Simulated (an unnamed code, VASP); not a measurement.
**YN: VASP beside the unnamed code**

Wanted: the spread between two codes on one cell, functional and k mesh.

Method: plane waves, with VASP 6.6.1 beside it; relaxation of cell and atoms at PBE with D3(BJ), in the unnamed code.

## Step 1: Starting point

Symmetry: Fm-3m, No. 225, cubic system. The conventional cell has a = 4.894 Å, b = 4.894 Å, c = 4.894 Å, α = 90.00°, β = 90.00°, γ = 90.00°. Nearest to Y lie 6 N at 2.45 Å. Nearest to N lie 6 Y at 2.45 Å. Farther neighbours and most contacts between anions are not listed.

## Step 2: VASP: relaxation of cell and atoms, PBE with D3(BJ)

The relaxed volume is the usual yardstick between codes: its relative difference is about their pressure difference at one cell divided by the bulk modulus.

Lines of VASP's logs that name or quote its potential files are left out.

Input file INCAR:

```
SYSTEM = YN
PREC = Accurate
ENCUT = 560
EDIFF = 1E-06
NELM = 100
ISMEAR = -1
SIGMA = 0.05
LREAL = .FALSE.
ALGO = Normal
GGA = PE
IVDW = 12
NBANDS = 14
LASPH = .TRUE.
LORBIT = 11
LWAVE = .FALSE.
LCHARG = .FALSE.
KPAR = 2
IBRION = 2
NSW = 60
ISIF = 3
EDIFFG = -0.01
```

Input file POSCAR:

```
YN
1.0
    0.0000000000      2.4467500000      2.4467500000
    2.4467500000      0.0000000000      2.4467500000
    2.4467500000      2.4467500000      0.0000000000
Y N
1 1
Direct
    0.5000000000      0.5000000000      0.5000000000
    0.0000000000      0.0000000000      0.0000000000
```

Input file KPOINTS:

```
Automatic mesh
0
Gamma
8 8 8
0 0 0
```

The projector-augmented-wave data sets are Y_sv and N (PBE family, release 64).

Launch:

```console
> mpirun -np 2 vasp_std
```

Numbers of over 12 decimals in the logs are rounded to 6 here.

What it wrote:

```text
[banner, memory and clock lines left out]
running    2 mpi-ranks, on    1 nodes
 distrk:  each k-point on    1 cores,    2 groups
 distr:  one band on    1 cores,    1 groups

 POSCAR found type information on POSCAR Y N
 POSCAR found :  2 types and       2 ions
 LDA part: xc-table for (Slater+PW92), standard interpolation
 POSCAR, INCAR and KPOINTS ok, starting setup
 FFT: planning ... GRIDC
 FFT: planning ... GRID_SOFT
 FFT: planning ... GRID
 WAVECAR not read
 entering main loop
       N       E                     dE             d eps       ncg     rms          rms(c)
DAV:   1     0.535543889615E+02    0.53554E+02   -0.84800E+03   812   0.120E+03
DAV:   2    -0.179646325817E+02   -0.71519E+02   -0.65275E+02  1096   0.246E+02
DAV:   3    -0.218348549632E+02   -0.38702E+01   -0.38494E+01  1114   0.473E+01
DAV:   4    -0.219249101075E+02   -0.90055E-01   -0.90011E-01   978   0.583E+00
DAV:   5    -0.219269781269E+02   -0.20680E-02   -0.20680E-02  1012   0.700E-01    0.308E+01
DAV:   6    -0.184385624236E+02    0.34884E+01   -0.10124E+01   914   0.268E+01    0.331E+01
DAV:   7    -0.182520562597E+02    0.18651E+00   -0.93066E-01   960   0.718E+00    0.240E+01
DAV:   8    -0.182454423524E+02    0.66139E-02   -0.32616E-01  1058   0.497E+00    0.985E+00
DAV:   9    -0.182263391843E+02    0.19103E-01   -0.38268E-02   896   0.186E+00    0.121E+00
DAV:  10    -0.182268545157E+02   -0.51533E-03   -0.20449E-03  1042   0.382E-01    0.723E-01
DAV:  11    -0.182269701718E+02   -0.11566E-03   -0.24047E-04   908   0.160E-01    0.188E-01
DAV:  12    -0.182269670422E+02    0.31296E-05   -0.38274E-05  1024   0.477E-02    0.710E-03
DAV:  13    -0.182269670597E+02   -0.17532E-07   -0.80876E-07   656   0.946E-03
   1 F= -.18872056E+02 E0= -.18871823E+02  d E =-.188721E+02
 curvature:   0.00 expect dE= 0.000E+00 dE for cont linesearch  0.000E+00
 trial: gam= 0.00000 g(F)=  0.536E-59 g(S)=  0.164E-01 ort = 0.000E+00 (trialstep = 0.100E+01)
 search vector abs. value=  0.164E-01
 bond charge predicted
       N       E                     dE             d eps       ncg     rms          rms(c)
DAV:   1    -0.183106630717E+02   -0.83696E-01   -0.22821E+00  1208   0.115E+01    0.357E+00
DAV:   2    -0.182168117870E+02    0.93851E-01   -0.15127E-01  1024   0.311E+00    0.146E+00
DAV:   3    -0.181981123755E+02    0.18699E-01   -0.84638E-02  1280   0.191E+00    0.156E+00
DAV:   4    -0.181985940333E+02   -0.48166E-03   -0.73303E-03  1224   0.610E-01    0.104E+00
DAV:   5    -0.182018201240E+02   -0.32261E-02   -0.37668E-03  1302   0.350E-01    0.117E-01
DAV:   6    -0.182018185496E+02    0.15744E-05   -0.39414E-04  1120   0.149E-01    0.123E-01
DAV:   7    -0.182019159271E+02   -0.97377E-04   -0.11539E-04  1226   0.866E-02    0.543E-03
DAV:   8    -0.182019154637E+02    0.46338E-06   -0.41275E-06   852   0.166E-02
   2 F= -.18870812E+02 E0= -.18870493E+02  d E =0.124423E-02
 trial-energy change:    0.001244  1 .order    0.001617   -0.016445    0.019679
 step:   0.4707(harm=  0.4552)  dis= 0.00000  next Energy=   -18.875965 (dE=-0.391E-02)
 bond charge predicted
       N       E                     dE             d eps       ncg     rms          rms(c)
DAV:   1    -0.182506710756E+02   -0.48755E-01   -0.63851E-01  1242   0.603E+00    0.188E+00
DAV:   2    -0.182234613666E+02    0.27210E-01   -0.46382E-02  1060   0.170E+00    0.811E-01
DAV:   3    -0.182185418949E+02    0.49195E-02   -0.27026E-02  1282   0.102E+00    0.843E-01
DAV:   4    -0.182188051598E+02   -0.26326E-03   -0.15683E-03  1158   0.292E-01    0.570E-01
DAV:   5    -0.182198014204E+02   -0.99626E-03   -0.12162E-03  1306   0.200E-01    0.660E-02
DAV:   6    -0.182198030140E+02   -0.15936E-05   -0.67372E-05  1128   0.629E-02    0.434E-02
DAV:   7    -0.182198254185E+02   -0.22405E-04   -0.32389E-05  1312   0.391E-02    0.237E-03
DAV:   8    -0.182198254815E+02   -0.63000E-07   -0.69521E-07   584   0.574E-03
   3 F= -.18875971E+02 E0= -.18875699E+02  d E =-.391452E-02
 curvature:  -0.23 expect dE=-0.315E-09 dE for cont linesearch -0.315E-09
 trial: gam= 0.00000 g(F)=  0.649E-59 g(S)=  0.138E-08 ort =-0.477E-05 (trialstep = 0.894E+00)
 search vector abs. value=  0.148E-08
 reached required accuracy - stopping structural energy minimisation
```

OUTCAR, selected parts (step 2):

```text
ion  position               nearest neighbor table
   1  0.500  0.500  0.500-   2 2.45   2 2.45   2 2.45   2 2.45   2 2.45   2 2.45
   2  0.000  0.000  0.000-   1 2.45   1 2.45   1 2.45   1 2.45   1 2.45   1 2.45

  LATTYP: Found a face centered cubic cell.
 ALAT       =     4.8935000000

 Subroutine GETGRP returns: Found 48 space group operations
 (whereof 48 operations were pure point group operations)

The static configuration has the point symmetry O_h .

 Found     29 irreducible k-points:

   k-points           NKPTS =     29   k-points in BZ     NKDIM =     29   number of bands    NBANDS=     14

   dimension x,y,z NGX =    28 NGY =   28 NGZ =   28
   dimension x,y,z NGXF=    56 NGYF=   56 NGZF=   56

   ENCUT  =  560.0 eV  41.16 Ry    6.42 a.u.   6.68  6.68  6.68*2*pi/ulx,y,z

   NELECT =      16.0000    total number of electrons

 k-points in reciprocal lattice and weights: Automatic mesh
   0.00000000  0.00000000  0.00000000       0.002
   0.12500000  0.00000000  0.00000000       0.016
   0.25000000  0.00000000  0.00000000       0.016
   0.37500000  0.00000000  0.00000000       0.016
   0.50000000  0.00000000  0.00000000       0.008
   0.12500000  0.12500000  0.00000000       0.012
   0.25000000  0.12500000  0.00000000       0.047
   0.37500000  0.12500000  0.00000000       0.047
   0.50000000  0.12500000  0.00000000       0.047
[...]
-0.37500000  0.50000000  0.12500000       0.023
  -0.25000000  0.50000000  0.25000000       0.012

 Edisp (eV)   -0.66890

 average (electrostatic) potential at core
       1 -34.4530       2 -62.5527

 E-fermi :   4.3183

 k-point     1 :       0.0000    0.0000    0.0000
  band No.  band energies     occupation
    ...
      4     -16.1703      2.00000
      5      -8.7137      2.00000
      6       4.2357      1.67822
      7       4.2357      1.67822
      8       4.2357      1.67822
      9       7.3964      0.00000
     10       7.3964      0.00000
     11       7.3964      0.00000
     12       8.5128      0.00000
     13       9.4093      0.00000
    ...

 k-point     2 :       0.1250    0.0000    0.0000
  band No.  band energies     occupation
    ...
      4     -16.1833      2.00000
      5      -8.4373      2.00000
      6       3.3246      2.00000
      7       3.7279      1.99999
      8       3.7279      1.99999
      9       7.5116      0.00000
     10       7.7769      0.00000
     11       7.7769      0.00000
     12       9.3678      0.00000
     13      10.1854      0.00000
    ...

 k-point     3 :       0.2500    0.0000    0.0000
  band No.  band energies     occupation
    ...
      4     -16.2142      2.00000
      5      -7.7939      2.00000
      6       1.7868      2.00000
      7       2.8440      2.00000
      8       2.8440      2.00000
      9       7.9360      0.00000
     10       8.7556      0.00000
     11       8.7556      0.00000
     12      10.9069      0.00000
     13      11.8795      0.00000
    ...

 Edisp (eV)   -0.65615

  Total       0.00014     0.00014     0.00014     0.00000     0.00000    -0.00000
  in kB       0.00769     0.00769     0.00769     0.00000     0.00000    -0.00000
  external pressure =        0.01 kB  Pullay stress =        0.00 kB

  energy-cutoff  :      560.00
  volume of cell :       28.82
      direct lattice vectors                 reciprocal lattice vectors
     0.000000000  2.433508021  2.433508021    -0.205464702  0.205464702  0.205464702
     2.433508021  0.000000000  2.433508021     0.205464702 -0.205464702  0.205464702
     2.433508021  2.433508021 -0.000000000     0.205464702  0.205464702 -0.205464702

 POSITION                                       TOTAL-FORCE (eV/Angst)
 -----------------------------------------------------------------------------------
      2.43351      2.43351      2.43351        -0.000000      0.000000      0.000000
      0.00000      0.00000     -0.00000         0.000000     -0.000000     -0.000000
 -----------------------------------------------------------------------------------
    total drift:                                0.000000      0.000000      0.000000

  FREE ENERGIE OF THE ION-ELECTRON SYSTEM (eV)
  ---------------------------------------------------
  free  energy   TOTEN  =       -18.8759708977 eV

  energy  without entropy=      -18.8754273068  energy(sigma->0) =      -18.87569910

 reached required accuracy - stopping structural energy minimisation

 total charge
# of ion       s       p       d       f       tot
--------------------------------------------------
    1        2.196   6.554   1.082   0.097   9.930
    2        1.243   2.418   0.000   0.000   3.661
--------------------------------------------------
tot          3.440   8.972   1.082   0.097  13.591

[... 3 further parts left out ...]
```

CONTCAR:

```
YN
   1.00000000000000
     0.0000000000000000    2.4335080214499727    2.4335080214499727
     2.4335080214499727    0.0000000000000000    2.4335080214499727
     2.4335080214499727    2.4335080214499727   -0.0000000000000000
  Y               N
     1     1
Direct
     0.5000000000000000    0.5000000000000000    0.5000000000000000
     0.0000000000000000    0.0000000000000000    0.0000000000000000
```

## Step 3: unnamed code: relaxation of cell and atoms, PBE with D3(BJ)

The unnamed code runs on its default PAW (the set named soft_2) files.

The same cell, functional, mesh and smearing now go to the unnamed code, which takes its cutoff from its data sets.

Input file input.yaml:

```yaml
crystal:
  lattice:
    - [0.0, 2.44675, 2.44675]
    - [2.44675, 0.0, 2.44675]
    - [2.44675, 2.44675, 0.0]
  atoms:
    - { symbol: "Y", position: [0.5, 0.5, 0.5] }
    - { symbol: "N", position: [0.0, 0.0, 0.0] }
hamiltonian:
  xc: pbe
  pseudopotentials: { kind: paw }
  dispersion: d3bj
kpoints:
  mp_grid: { grid: [8, 8, 8] }
scf:
  occupations: { method: fermi_dirac, width: 0.05 }
relax:
  f_tol: 0.01
  max_steps: 60
  cell: { stress_tol: 0.05 }
output:
  forces: true
  stress: true
```

Launch:

```console
> dft run input.yaml --threads 4 --pin off --max-ram 9216MiB --backend cpu --events-out ev --progress --plain --runs-dir out
```

What it wrote:

```text
Engine: dft, aarch64-unknown-linux-gnu
Pseudopotentials: kind: paw
Pseudopotential: Y, paw, valence charge 11, recommended cutoff 420 eV (normal), Y.paw
Pseudopotential: N, paw, valence charge 5, recommended cutoff 420 eV (normal), N.paw
Functional definition: PBE
  parameter kappa = 0.804
  parameter beta = 0.066725
  exchange = pbe_x(kappa = kappa, mu = beta*pi^2/3)
  correlation = pbe_c(beta = beta)
Crystal: 2 atoms, lattice volume = 29.295 Å³
Basis set: ecut = 420 eV, 537 PW (Γ), exchange–correlation on 48×48×48 points (8 copies of the dense FFT grid, shifted against one another)
Bands: 12, of which v1, the nominal top of the filled ones, is band 8 counted from 1 (7 counted from 0)
Symmetry: 48 space group operations
Space group: Fm-3m (ITA 225), of the structure as read, at distance tolerance 3.1e-5 Å
k-points: 29 of 512
Non-local potential: Y, projectors of the file, l = 0: 3, l = 1: 2, l = 2: 2, l = 3: 1
Non-local potential: N, projectors of the file, l = 0: 2, l = 1: 2, l = 2: 1
PAW form: soft (Blöchl's): semilocal exchange-correlation on the pseudo side does not see the compensation charge
PAW one-centre angular grid: Y, 590 points (default); XC on 64 Gauss nodes
PAW one-centre angular grid: N, 110 points (default); XC on 64 Gauss nodes
Initial density: superposition of atomic densities (neutral atoms: chi_scale 0, normalization atom), corrected by the library's trained network
Initial wavefunctions: pseudopotential atomic-orbital guess
Functional: x = pbe(κ = 0.804, μ = 0.219515), c = pbe(β = 0.066725)
SCF iter   1: F=—  HF=-4236.723850 eV  |F-HF|=—  |Δ(HF+E_count)|=         —  Δρ=4.60e-4  dr2=3.93e-5  ethr=1.77e-3  ⟨swp⟩=5.4  Hψ=1826  notcnv=0
preconditioner: auto → none  [insulator: Δε(μ)=0.197 eV  Ē_g=16.985 eV  σ=0.050 eV  W_gap=0.76  n_scr=8 (ndim 8)  ℏωp=25.7 eV  f_vac=0.000  D(μ)=0.05/eV (n_scr^D=0)  ε∞_Penn≈3.3]
SCF iter   2: F=—  HF=-4236.723544 eV  |F-HF|=—  |Δ(HF+E_count)|=   3.06e-4  Δρ=2.03e-4  dr2=3.66e-6  ethr=2.46e-7  ⟨swp⟩=2.9  Hψ=888  notcnv=0
SCF iter   3: F=—  HF=-4236.723557 eV  |F-HF|=—  |Δ(HF+E_count)|=   1.33e-5  Δρ=1.09e-4  dr2=8.62e-7  ethr=2.29e-8  ⟨swp⟩=2.3  Hψ=561  notcnv=0
iter 4 did not close the SCF: its close was put off for the readings that it lacked (scf_convergence_deferred on its scf_iter line)
SCF iter   4: F=-4236.723563 eV  HF=-4236.723563 eV  |F-HF|=1.59e-10  |Δ(HF+E_count)|=   6.26e-6  Δρ=8.01e-6  dr2=1.06e-8  ethr=5.39e-9  ⟨swp⟩=2.0  Hψ=552  notcnv=0
iter 5 did not close the SCF: its close was put off for the readings that it lacked (scf_convergence_deferred on its scf_iter line)
SCF iter   5: F=-4236.723563 eV  HF=-4236.723563 eV  |F-HF|=6.94e-10  |Δ(HF+E_count)|=   6.10e-9  Δρ=3.03e-6  dr2=1.53e-9  ethr=6.61e-11  ⟨swp⟩=2.4  Hψ=499  notcnv=0
SCF iter   6: F=-4236.723563 eV  HF=-4236.723563 eV  |F-HF|=3.64e-12  |Δ(HF+E_count)|=  3.63e-10  Δρ=1.59e-7  dr2=6.38e-12  ethr=9.59e-12  ⟨swp⟩=1.1  Hψ=1031  notcnv=0
SCF 1 converged in 6 iterations: F = -4236.723563 eV  dr2 = 6.38e-12
  greatest PAW one-centre occupation: 0.993 electrons in one spin orbital (limit 2), on the Y atom at site 0 (counted from 0), in its partial waves of l = 0
relax step   1: F+E_penalty+E_count = -4236.72356325 eV  Δ(F+E_penalty+E_count) = +0.000e0 eV  max|allowed force component| = 8.441e-29 eV/Å  Δτ_max = 0.0000 Å  P = -2.418 GPa  Ω = 29.295 Å³  (6 SCF iters, dr2 threshold 1.00e-7 eV, accepted)
[...]
relax step   2: F+E_penalty+E_count = -4236.72427300 eV  Δ(F+E_penalty+E_count) = -7.098e-4 eV  max|allowed force component| = 2.925e-30 eV/Å  Δτ_max = 0.0000 Å  P = +2.875 GPa  Ω = 28.399 Å³  energy of the carried Pulay correction = +1.603e-3 eV  (6 SCF iters, dr2 threshold 2.00e-7 eV, rejected (line search))
[...]
relax step   3: F+E_penalty+E_count = -4236.72756124 eV  Δ(F+E_penalty+E_count) = -3.998e-3 eV  max|allowed force component| = 5.193e-29 eV/Å  Δτ_max = 0.0000 Å  P = -0.062 GPa  Ω = 28.879 Å³  energy of the carried Pulay correction = +7.386e-4 eV  (6 SCF iters, accepted)
[...]
relax step   4: F+E_penalty+E_count = -4236.72758187 eV  Δ(F+E_penalty+E_count) = -2.063e-5 eV  max|allowed force component| = 7.494e-30 eV/Å  Δτ_max = 0.0000 Å  P = -0.001 GPa  Ω = 28.869 Å³  energy of the carried Pulay correction = +7.572e-4 eV  (7 SCF iters, dr2 threshold 9.55e-9 eV, accepted)
[...]
relax step   5: F+E_penalty+E_count = -4236.72687909 eV  Δ(F+E_penalty+E_count) = +7.028e-4 eV  max|allowed force component| = 7.001e-30 eV/Å  Δτ_max = 0.0000 Å  P = -0.042 GPa  Ω = 28.869 Å³  stress off target by 4.15e-2 GPa  SCF on the basis re-selected at this cell (its energy is not comparable with the rows above)  (8 SCF iters)
basis re-selected at this cell: Δ(F+E_penalty+E_count) = +7.028e-4 eV, ΔP = -0.041 GPa vs the last step (what re-selecting the basis moved, of the pressure what is left beyond the Pulay correction that the steps carried, after the strain that the cell walked since its last selection, with what the two solves' SCF thresholds leave and, on support functions, any second-order correction that the steps lacked; it is no m [...]
SCF converged after 8 iterations
Free energy (F): -4236.726879 eV
Harris-Foulkes:  -4236.726879 eV  (|F-HF|=1.82e-12)
Internal energy: -4236.726352 eV  (E = F + TS)
E sigma→0 (E₀):  -4236.726616 eV
Entropy (-TS):   -0.000527 eV (-0.264 meV/atom)
Fermi energy:    12.222981 eV
--- Per-component energies (eV) ---
  E_band       = -46.995588
  E_kinetic    = 438.125312
  E_local      = -598.591064  (includes V_loc(G=0)·N_el)
  E_nonlocal   = 94.822301
  E_hartree    = 184.634015
  E_xc         = -235.929293
  E_vxc        = -278.785893  (∫ρ·V_xc dr)
  E_paw        = -2952.195724  (= ΣΔE_a)
  E_vpaw       = -71.834367  (= ΣTr[D̂ρ^β])
  E_aug_tail   = 0.000095  (compensation charges beyond the density's cutoff)
  E_ewald      = -1166.936735
  E_disp       = -0.655258  (pairwise vdW)
  E_smearing   = -0.000527  (= −TS)
  E_closure    = 0.000000  (closes the sum)
  Σ components = -4236.726879   (vs F -4236.726879, Δ=0.00e0)
--- Forces (eV/Å), atoms counted from 1 ---
  atom   1  Y      0.00000000    -0.00000000    -0.00000000
  atom   2  N     -0.00000000     0.00000000    -0.00000000
  max |Σ_I F_I| component: 1.33e-29 eV/Å
--- Stress (GPa, compression-positive) ---
       -0.041537      -0.000000      -0.000000
       -0.000000      -0.041537      -0.000000
       -0.000000      -0.000000      -0.041537
  P = ⅓ Tr σ = -0.0415 GPa (-0.415 kbar)
--- Relaxed structure (4 steps of the walk, 3 accepted, 1 SCFs on fresh bases) ---
  F+E_penalty+E_count = -4236.72687909 eV   max|allowed force component| = 7.001e-30 eV/Å   (the final SCF, on the basis selected at the relaxed cell)
  cell:  # Å, volume = 28.8685 Å³
    - [0, 2.434809, 2.434809]
    - [2.434809, 0, 2.434809]
    - [2.434809, 2.434809, 0]
  atoms:
    - { symbol: Y, position: [0.5, 0.5, 0.5] }
    - { symbol: N, position: [0, 0, 0] }
```

Run time: 1.1 s. Hardware: 4 threads of Arm Neoverse V2, shared host; peak memory 0.3 GiB; 3.2 s of CPU time.

## Step 4: Side by side

Known differences besides the potentials themselves: both relaxations stop at a tolerance, which leaves soft axes loose, and VASP keeps its plane-wave basis; the cutoff is 420 eV in the unnamed code and 560 eV in VASP; the unnamed code adds a Pulay correction to the stress that steers its cell, VASP none. Total energies have different zeros and are not compared.

Compared:

| quantity | unnamed code | VASP | difference |
| --- | --- | --- | --- |
| volume (Å³) | 28.87 | 28.82 | +0.16 % |
| edge a after relaxation, in the typed setting (Å) | 3.443 | 3.442 | +0.05 % |

The walks stopped with -0.04 GPa left in the unnamed code and 0.00 GPa in VASP; each walk ends within a tolerance, so the volume difference is uncertain by about these residues over the bulk modulus, most in soft cells.

## Step 5: What came out

```yaml
difference_in_volume_relaxation_of_cell_and_atoms_pbe_with_d3_bj: 0.16 %
```

The difference in volume is 0.16 % (relaxation of cell and atoms, PBE with D3(BJ)), within the 1.2 % picked in this series as the mark of a large difference, as far as the stopping tolerances let one tell. How closely two codes agree says nothing of how well the functional describes the real material.

[Lines on the potential files, build, host, timing and source positions are cut from VASP's logs without a mark.]

[Logs are printed without paths, hosts, clocks, repeated set-up lines and the standing remarks that a program may print on its own settings, such as how far it seeks lower states.]

[Hosts, paths, dates, database ids (printed as entryN), source tags and the programs' standing remarks are cut or masked in the printed files.]
